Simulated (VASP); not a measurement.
# ZrRh3 (Pm-3m) in VASP: notebook

ZrRh3 is run at these levels: PBEsol; tasks: single point.

Everything below comes from runs of VASP 6.6.1. Logs are shortened: lines on timing, memory, paths and dates and some standing lists are left out, and cuts for length are marked.

### Step 1. The cell of the first run

Symmetry: Pm-3m, No. 221, cubic system. Conventional cell: a = 3.860 Å, b = 3.860 Å, c = 3.860 Å, α = 90.00°, β = 90.00°, γ = 90.00°. Within 3.6 Å of Zr (site symmetry m-3m) lie 12 Rh at 2.73 Å. Rh (site symmetry 4/mmm) has 4 Zr at 2.73 Å and 8 Rh at 2.73 Å within 3.6 Å.

### Step 2. Single point, PBEsol

Contents of INCAR:

```
SYSTEM = ZrRh3
  PREC = Accurate
  ENCUT = 520
  EDIFF = 1E-7
  ISMEAR = 1
  SIGMA = 0.1
  LREAL = .False.
  LASPH = .True.
  NELM = 100
  ALGO = Normal
  ISIF = 2
  LWAVE = .False.
  LCHARG = .True.
  GGA = PS
  LELF = .True.
  LVHAR = .True.
  NBANDS = 36
```

Contents of KPOINTS:

```
regular mesh
0
Gamma
  6 6 6
  0 0 0
```

Contents of POSCAR:

```
ZrRh3
1.0
    3.8604278172      0.0000000000      0.0000000000
    0.0000000000      3.8604278172      0.0000000000
    0.0000000000      0.0000000000      3.8604278172
Zr Rh
1 3
Direct
    0.0000000000      0.0000000000      0.0000000000
    0.0000000000      0.5000000000      0.5000000000
    0.5000000000      0.0000000000      0.5000000000
    0.5000000000      0.5000000000      0.0000000000
```

Potentials or basis: VASP PAW PBE potentials, release 64 (Zr_sv, Rh_pv).

Command:

```console
> cat potpaw_PBE.64/Zr_sv/POTCAR potpaw_PBE.64/Rh_pv/POTCAR > POTCAR
> mpirun -np 1 vasp_std > vasp.out
```

OUTCAR:

```text
SYSTEM = ZrRh3
   PREC = Accurate
   ENCUT = 520
   EDIFF = 1E-7
   ISMEAR = 1
   LREAL = .False.
   LASPH = .True.
   NELM = 100
   ISIF = 2
   GGA = PS

 ion  position               nearest neighbor table
   1  0.000  0.000  0.000-   2 2.73   3 2.73   4 2.73   2 2.73   3 2.73   2 2.73   4 2.73   2 2.73
                             3 2.73   4 2.73   3 2.73   4 2.73
   2  0.000  0.500  0.500-   1 2.73   3 2.73   4 2.73   1 2.73   4 2.73   1 2.73   3 2.73   1 2.73
                             3 2.73   4 2.73   4 2.73   3 2.73
   3  0.500  0.000  0.500-   1 2.73   2 2.73   4 2.73   1 2.73   4 2.73   2 2.73   4 2.73   4 2.73
                             1 2.73   2 2.73   1 2.73   2 2.73
   4  0.500  0.500  0.000-   1 2.73   2 2.73   3 2.73   2 2.73   3 2.73   1 2.73   3 2.73   3 2.73
                             1 2.73   2 2.73   2 2.73   1 2.73

  LATTYP: Found a simple cubic cell.
 ALAT       =     3.8604278172

  Lattice vectors:

 A1 = (   3.8604278172,   0.0000000000,   0.0000000000)
 A2 = (   0.0000000000,   3.8604278172,   0.0000000000)
 A3 = (   0.0000000000,   0.0000000000,   3.8604278172)

Analysis of symmetry for initial positions (statically):
=====================================================================
 Subroutine PRICEL returns:
 Original cell was already a primitive cell.

 Routine SETGRP: Setting up the symmetry group for a
 simple cubic supercell.

 Subroutine GETGRP returns: Found 48 space group operations
 (whereof 48 operations were pure point group operations)
 out of a pool of 48 trial point group operations.

The static configuration has the point symmetry O_h .

Analysis of symmetry for dynamics (positions and initial velocities):
=====================================================================
 Subroutine PRICEL returns:
 Original cell was already a primitive cell.

 Routine SETGRP: Setting up the symmetry group for a
 simple cubic supercell.

 Subroutine GETGRP returns: Found 48 space group operations
 (whereof 48 operations were pure point group operations)
 out of a pool of 48 trial point group operations.

The dynamic configuration has the point symmetry O_h .

 Subroutine INISYM returns: Found 48 space group operations
 (whereof 48 operations are pure point group operations),
 and found     1 'primitive' translations

----------------------------------------------------------------------------------------

                                     Primitive cell

[... 89 lines left out ...]
   EDIFF  = 0.1E-06   stopping-criterion for ELM
   LREAL  =      F    real-space projection
   EDIFFG = 0.1E-05   stopping-criterion for IOM
   NSW    =      0    number of steps for IOM
   IBRION =     -1    ionic relax: 0-MD 1-quasi-New 2-CG
   NFREE  =      0    steps in history (QN), initial steepest desc. (CG)
   ISIF   =      2    stress and relaxation
   ISYM   =      2    0-nonsym 1-usesym 2-fastsym
   POTIM  = 0.5000    time-step for ionic-motion
   TEBEG  =    0.0;   TEEND  =   0.0 temperature during run
   PSTRESS=    0.0 pullay stress
   NELECT =      57.0000    total number of electrons
   NUPDOWN=      -1.0000    fix difference up-down
   EMIN   =  10.00;   EMAX   =-10.00  energy-range for DOS
   EFERMI =   0.00;   METHOD = LEGACY
   ISMEAR =     1;   SIGMA  =   0.10  broadening in eV -4-tet -1-fermi 0-gaus
   EFERMI_NEDOS =   21; number of points for ismear=-14 and -15
   IALGO  =     38    algorithm
   IMIX   =      4    mixing-type and parameters
     AMIX     =   0.40;   BMIX     =  1.00
     AMIX_MAG =   1.60;   BMIX_MAG =  1.00
  volume/ion in A,a.u.               =      14.38        97.06
  Fermi-wavevector in a.u.,A,eV,Ry     =   1.632041  3.084110 36.239896  2.663557
  Thomas-Fermi vector in A             =   2.724077
   LORBIT       =      0    0 simple, 1 ext, 2 COOP (PROOUT), +10 PAW based schemes
   GGA     = PS    functional components
   LHFCALC =     F    Hartree Fock is set to
   AEXX    =    0.0000 exact exchange contribution
   IVDW    =     0    specifies the selected vdW correction
   LEPSILON=     F    determine dielectric tensor
   LRPA    =     F    only Hartree local field effects (RPA)
 non-spin polarized calculation
 Methfessel and Paxton  Order N= 1 SIGMA  =   0.10
  energy-cutoff  :      520.00
  volume of cell :       57.53
 maximum number of plane-waves:      1596
 NGX is ok and might be reduce to    30
   NGX = 15   NGY = 15   NGZ = 15

 number of electron      57.0000040 magnetization

 Free energy of the ion-electron system (eV)
  ---------------------------------------------------
  ext. energy  EPLUGINS =         0.00000000
  ---------------------------------------------------
  free energy    TOTEN  =       -36.21846948 eV

  energy without entropy =      -36.21786078  energy(sigma->0) =      -36.21826658

 E-fermi :  11.9954     XC(G=0): -13.8475

 val. band max:       11.9591700220   @ k =   0.5000   0.0000   0.0000
 cond. band min:      11.9955229959   @ k =   0.3333   0.1667   0.1667
 fundamental gap:      0.0363529740
 Fermi energy:        11.9953848834

 k-point     1 :       0.0000    0.0000    0.0000
  band No.  band energies     occupation
      1     -36.1808      2.00000
      2     -34.4312      2.00000
      3     -34.4312      2.00000
      4     -34.4312      2.00000
      5     -34.1861      2.00000
      6     -34.1861      2.00000
[... 769 lines left out ...]
     35      15.4614      0.00000
     36      16.8016      0.00000

------------------------ aborting loop because EDIFF is reached ----------------------------------------

  FORCE on cell =-STRESS in cart. coord.  units (eV):
  Direction    XX          YY          ZZ          XY          YZ          ZX
  --------------------------------------------------------------------------------------
  -------------------------------------------------------------------------------------
  Total        3.1440984      3.1440984      3.1440984      0.0000000      0.0000000      0.0000000
  in kB       87.5589200     87.5589200     87.5589200      0.0000000      0.0000000      0.0000000
  external PRESSURE =      87.5589200 kB  Pullay stress =       0.0000000 kB

 VOLUME and BASIS-vectors are now :
 -----------------------------------------------------------------------------
  energy-cutoff  :      520.00
  volume of cell :       57.53
      direct lattice vectors                 reciprocal lattice vectors
     3.860427817  0.000000000  0.000000000     0.259038647  0.000000000  0.000000000
     0.000000000  3.860427817  0.000000000     0.000000000  0.259038647  0.000000000
     0.000000000  0.000000000  3.860427817     0.000000000  0.000000000  0.259038647

 POSITION                                       TOTAL-FORCE (eV/Angst)
 -----------------------------------------------------------------------------------
      0.00000      0.00000      0.00000         0.000000      0.000000      0.000000
      0.00000      1.93021      1.93021         0.000000      0.000000      0.000000
      1.93021      0.00000      1.93021         0.000000      0.000000      0.000000
      1.93021      1.93021      0.00000         0.000000      0.000000      0.000000
 -----------------------------------------------------------------------------------
    total drift:                                0.000000      0.000000     -0.000000

  FREE ENERGIE OF THE ION-ELECTRON SYSTEM (eV)
  ---------------------------------------------------
  free  energy   TOTEN  =       -36.2184694825 eV

  energy  without entropy=      -36.2178607821  energy(sigma->0) =      -36.21826658
```

stdout:

```text
POSCAR found type information on POSCAR ZrRh
 POSCAR found :  2 types and       4 ions
 scaLAPACK will be used
 -----------------------------------------------------------------------------
|                                                                             |
|                                                                             |
|     You enforced a specific xc type in the INCAR file but a different       |
|     I HOPE YOU KNOW WHAT YOU ARE DOING!                                     |
|                                                                             |
 -----------------------------------------------------------------------------

 LDA part: xc-table for (Slater+PW92), standard interpolation
 POSCAR, INCAR and KPOINTS ok, starting setup
 FFT: planning ... GRIDC
 FFT: planning ... GRID_SOFT
 FFT: planning ... GRID
 WAVECAR not read
 entering main loop
```

Run time: 68 s. Hardware: 1 thread of AMD EPYC 7R43 (Zen 3), shared host; peak memory 0.15 GiB.

Results:

| Item | Value |
| --- | --- |
| Free energy | -36.2185 eV |
| Pressure | 8.8 GPa |

Caveat: the PAW data sets were made with another functional, which shifts forces and pressure a little.

(Part 1 of 2 ends here.)
